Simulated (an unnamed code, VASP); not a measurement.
# Cross-check of SiO2 (P3_121) between VASP and the unnamed code, part 2 of 2

Aim: how closely do two programs agree when they are given the same cell, functional and k mesh? Of the first pair: The structure shown is the start of the unnamed-code relaxation below; VASP solves that cell, so the two are compared at the walk's first step.

VASP 6.6.1 and the unnamed code.

So far. Step 3 (VASP: single point, HSE06 form with 40 % exact …): The run ends at a pressure of -5.74 GPa, with forces up to 0.47 eV/Å.

## (6) VASP: single point, HSE06 form with 40 % exact exchange, screening 0.20787 1/A, relaxed atoms in a fixed cell, pair 2

Level of this step: HSE06 form with an exact-exchange share of 0.4; plane waves and PAW (Si, O) (VASP).

The same cell, functional, mesh and smearing now go to VASP, with its own data sets.

The run reads the wave functions of an earlier VASP run, which isn't shown here.

File INCAR:

```
SYSTEM = SiO2
PREC = Accurate
ENCUT = 520
EDIFF = 1E-06
NELM = 100
ISMEAR = -1
SIGMA = 0.01
LREAL = Auto
ALGO = Normal
LHFCALC = .TRUE.
AEXX = 0.4
GGA = PE
HFSCREEN = 0.2078698737
LASPH = .TRUE.
NBANDS = 181
PRECFOCK = Fast
LORBIT = 11
LWAVE = .FALSE.
LCHARG = .FALSE.
ISIF = 2
```

File POSCAR:

```
SiO2
1.0
    4.9477341250      0.0000000005      0.0000000000
   -7.4216011888     12.8545903293      0.0000000000
    0.0000000000      0.0000000000     10.8819685000
Si O
18 36
Direct
    0.5239088912      0.1746456867      0.9999782336
    0.9999317844      0.1586814447      0.3333587545
    0.4761782969      0.0000060236      0.1666678379
    0.5239088912      0.1746456867      0.4999782336
    0.9999317844      0.1586814447      0.8333587545
    0.4761782969      0.0000060236      0.6666678379
    0.5239088912      0.5079790200      0.9999782336
    0.9999317844      0.4920147780      0.3333587545
    0.4761782969      0.3333393570      0.1666678379
    0.5239088912      0.5079790200      0.4999782336
    0.9999317844      0.4920147780      0.8333587545
    0.4761782969      0.3333393570      0.6666678379
    0.5239088912      0.8413123533      0.9999782336
    0.9999317844      0.8253481114      0.3333587545
    0.4761782969      0.6666726903      0.1666678379
    0.5239088912      0.8413123533      0.4999782336
    0.9999317844      0.8253481114      0.8333587545
    0.4761782969      0.6666726903      0.6666678379
    0.2563092953      0.1384269611      0.3974418766
    0.5843562117      0.2803479010      0.0639908371
    0.1591099415      0.2477420459      0.2306704230
    0.4159122864      0.0855992795      0.1026591263
    0.7432823993      0.0529884001      0.2693395343
    0.8410108934      0.1948955907      0.4358933766
    0.2563092953      0.1384269611      0.8974418766
    0.5843562117      0.2803479010      0.5639908371
    0.1591099415      0.2477420459      0.7306704230
    0.4159122864      0.0855992795      0.6026591263
    0.7432823993      0.0529884001      0.7693395343
    0.8410108934      0.1948955907      0.9358933766
    0.2563092953      0.4717602945      0.3974418766
    0.5843562117      0.6136812344      0.0639908371
    0.1591099415      0.5810753792      0.2306704230
    0.4159122864      0.4189326128      0.1026591263
    0.7432823993      0.3863217334      0.2693395343
    0.8410108934      0.5282289241      0.4358933766
    0.2563092953      0.4717602945      0.8974418766
    0.5843562117      0.6136812344      0.5639908371
    0.1591099415      0.5810753792      0.7306704230
    0.4159122864      0.4189326128      0.6026591263
    0.7432823993      0.3863217334      0.7693395343
    0.8410108934      0.5282289241      0.9358933766
    0.2563092953      0.8050936278      0.3974418766
    0.5843562117      0.9470145677      0.0639908371
    0.1591099415      0.9144087125      0.2306704230
    0.4159122864      0.7522659461      0.1026591263
    0.7432823993      0.7196550667      0.2693395343
    0.8410108934      0.8615622574      0.4358933766
    0.2563092953      0.8050936278      0.8974418766
    0.5843562117      0.9470145677      0.5639908371
    0.1591099415      0.9144087125      0.7306704230
    0.4159122864      0.7522659461      0.6026591263
    0.7432823993      0.7196550667      0.7693395343
    0.8410108934      0.8615622574      0.9358933766
```

File KPOINTS:

```
Automatic mesh
0
Gamma
2 1 1
0 0 0
```

PAW data sets: Si and O (PBE family, release 64).

The run is started by

```console
> export OMP_NUM_THREADS=3
> mpirun -np 1 vasp_std
```

What it wrote:

```text
[banner, memory and clock lines left out]
running    1 mpi-ranks, on    1 nodes
[...]
Offloading initialized ...    1 GPUs detected
[...]
LDA part: xc-table for (Slater+PW92), standard interpolation
 [... a notice as in an earlier step ...]

 found WAVECAR, reading the header
 POSCAR, INCAR and KPOINTS ok, starting setup
[...]
reading WAVECAR
 the WAVECAR file was read successfully
 initial charge from wavefunction
 entering main loop
       N       E                     dE             d eps       ncg     rms          rms(c)
DAV:   1    -0.584889627184E+03   -0.58489E+03   -0.20859E+01   800   0.138E+01    0.231E+01
DAV:   2    -0.585167382633E+03   -0.27776E+00   -0.92475E-01   824   0.222E+00    0.176E+01
DAV:   3    -0.585092877050E+03    0.74506E-01   -0.53580E-02   824   0.560E-01    0.106E+01
DAV:   4    -0.585072167580E+03    0.20709E-01   -0.35860E-02   816   0.402E-01    0.608E+00
[...]
DAV:  10    -0.585064863048E+03    0.11312E-04   -0.12363E-05   822   0.998E-03    0.199E-01
DAV:  11    -0.585064861914E+03    0.11337E-05   -0.37813E-06   651   0.595E-03    0.112E-01
DAV:  12    -0.585064862734E+03   -0.82023E-06   -0.13995E-06   515   0.424E-03
   1 F= -.58506486E+03 E0= -.58506486E+03  d E =-.965374E-14
```

OUTCAR, selected parts (step 6):

```text
  Total       -0.1389250      0.4516761     -0.1291888     -0.0320248      0.1137127     -0.0054772
  in kB       -0.3216021      1.0456002     -0.2990634     -0.0741352      0.2632372     -0.0126793
  external PRESSURE =       0.1416449 kB  Pullay stress =       0.0000000 kB

 POSITION                                       TOTAL-FORCE (eV/Angst)
 -----------------------------------------------------------------------------------
      1.29601      2.24500     10.88173         0.014157      0.029823      0.003334
      3.76973      2.03978      3.62760         0.024186     -0.024828     -0.006898
      2.35596      0.00008      1.81367        -0.044170     -0.005164     -0.002572
      1.29601      2.24500      5.44075         0.014157      0.029823      0.003334
      3.76973      2.03978      9.06858         0.024186     -0.024828     -0.006898
      2.35596      0.00008      7.25466        -0.044170     -0.005164     -0.002572
     -1.17786      6.52986     10.88173         0.014157      0.029823      0.003334
      1.29586      6.32465      3.62760         0.024186     -0.024828     -0.006898
     -0.11791      4.28494      1.81367        -0.044170     -0.005164     -0.002572
     -1.17786      6.52986      5.44075         0.014157      0.029823      0.003334
      1.29586      6.32465      9.06858         0.024186     -0.024828     -0.006898
     -0.11791      4.28494      7.25466        -0.044170     -0.005164     -0.002572
     -3.65172     10.81473     10.88173         0.014157      0.029823      0.003334
     -1.17801     10.60951      3.62760         0.024186     -0.024828     -0.006898
[...]
-----------------------------------------------------------------------------------
    total drift:                               -0.013061      0.016623     -0.002122

  FREE ENERGIE OF THE ION-ELECTRON SYSTEM (eV)
  ---------------------------------------------------
  free  energy   TOTEN  =      -585.0648627341 eV

  energy  without entropy=     -585.0648627341  energy(sigma->0) =     -585.06486273

[... 1 part as in an earlier step ...]

[... 2 further parts left out ...]
[key lines of the parts left out:]
E-fermi :  -0.9354
```

The run ends at a pressure of 0.01 GPa, with forces up to 0.049 eV/Å.

## (7) Comparison

Compared:

| quantity | unnamed code | VASP | difference |
| --- | --- | --- | --- |
| gap on the k mesh (eV) | 8.935 | 8.941 | -0.007 |

Forces on 10 of the 54 atoms, those with the largest forces and the largest differences (eV/Å; atoms numbered as in POSCAR):

| atom | unnamed code x, y, z | VASP x, y, z |
| --- | --- | --- |
| O19 | 0.000, 0.020, -0.001 | -0.006, 0.048, 0.010 |
| O23 | -0.014, 0.009, 0.005 | -0.033, 0.030, -0.006 |
| O25 | 0.000, 0.020, -0.001 | -0.006, 0.048, 0.010 |
| O27 | 0.017, -0.013, 0.001 | 0.044, -0.019, 0.011 |
| O29 | -0.014, 0.009, 0.005 | -0.033, 0.030, -0.006 |
| O31 | 0.000, 0.020, -0.001 | -0.006, 0.048, 0.010 |
| O37 | 0.000, 0.020, -0.001 | -0.006, 0.048, 0.010 |
| O41 | -0.014, 0.009, 0.005 | -0.033, 0.030, -0.006 |
| O43 | 0.000, 0.020, -0.001 | -0.006, 0.048, 0.010 |
| O49 | 0.000, 0.020, -0.001 | -0.006, 0.048, 0.010 |

The forces differ by 15 meV/Å r.m.s., which is 58.2 % of the r.m.s. force of 0.026 eV/Å (both taken over all components). A gap on the mesh is an upper bound, since the band edges may lie between its points. VASP's last cycles still show a density residual of 1e-02, so its state may not be settled.

## (8) Summary of results

- r.m.s. force difference (single point, HSE06 form with 40 % exact exchange, screening 0.20787 1/A, start cell, pair 1): 7.0 % of the r.m.s. force
- r.m.s. force difference (single point, HSE06 form with 40 % exact exchange, screening 0.20787 1/A, relaxed atoms in a fixed cell, pair 2): 15 meV/Å

In words: The r.m.s. force difference is 7.0 % of the r.m.s. force (single point, HSE06 form with 40 % exact exchange, screening 0.20787 1/A, start cell, pair 1), beyond the 3 % picked in this series as the mark of a large difference. What causes the difference of the single point, HSE06 form with 40 % exact exchange, screening 0.20787 1/A, start cell, pair 1 pair stays open here. What causes the difference of the single point, HSE06 form with 40 % exact exchange, screening 0.20787 1/A, relaxed atoms in a fixed cell, pair 2 pair stays open here. Such differences can come from data sets, numerical settings and the points named under the comparisons, not from the functional's error against experiment.

[Lines on the potential files, build, host, timing and source positions are cut from VASP's logs without a mark.]

[Logs are printed without paths, hosts, clocks, repeated set-up lines and the standing remarks that a program may print on its own settings, such as how far it seeks lower states.]

[Hosts, paths, dates, database ids (printed as entryN), source tags and the programs' standing remarks are cut or masked in the printed files.]

[VASP runs that did not converge can be left out without a line of their own.]
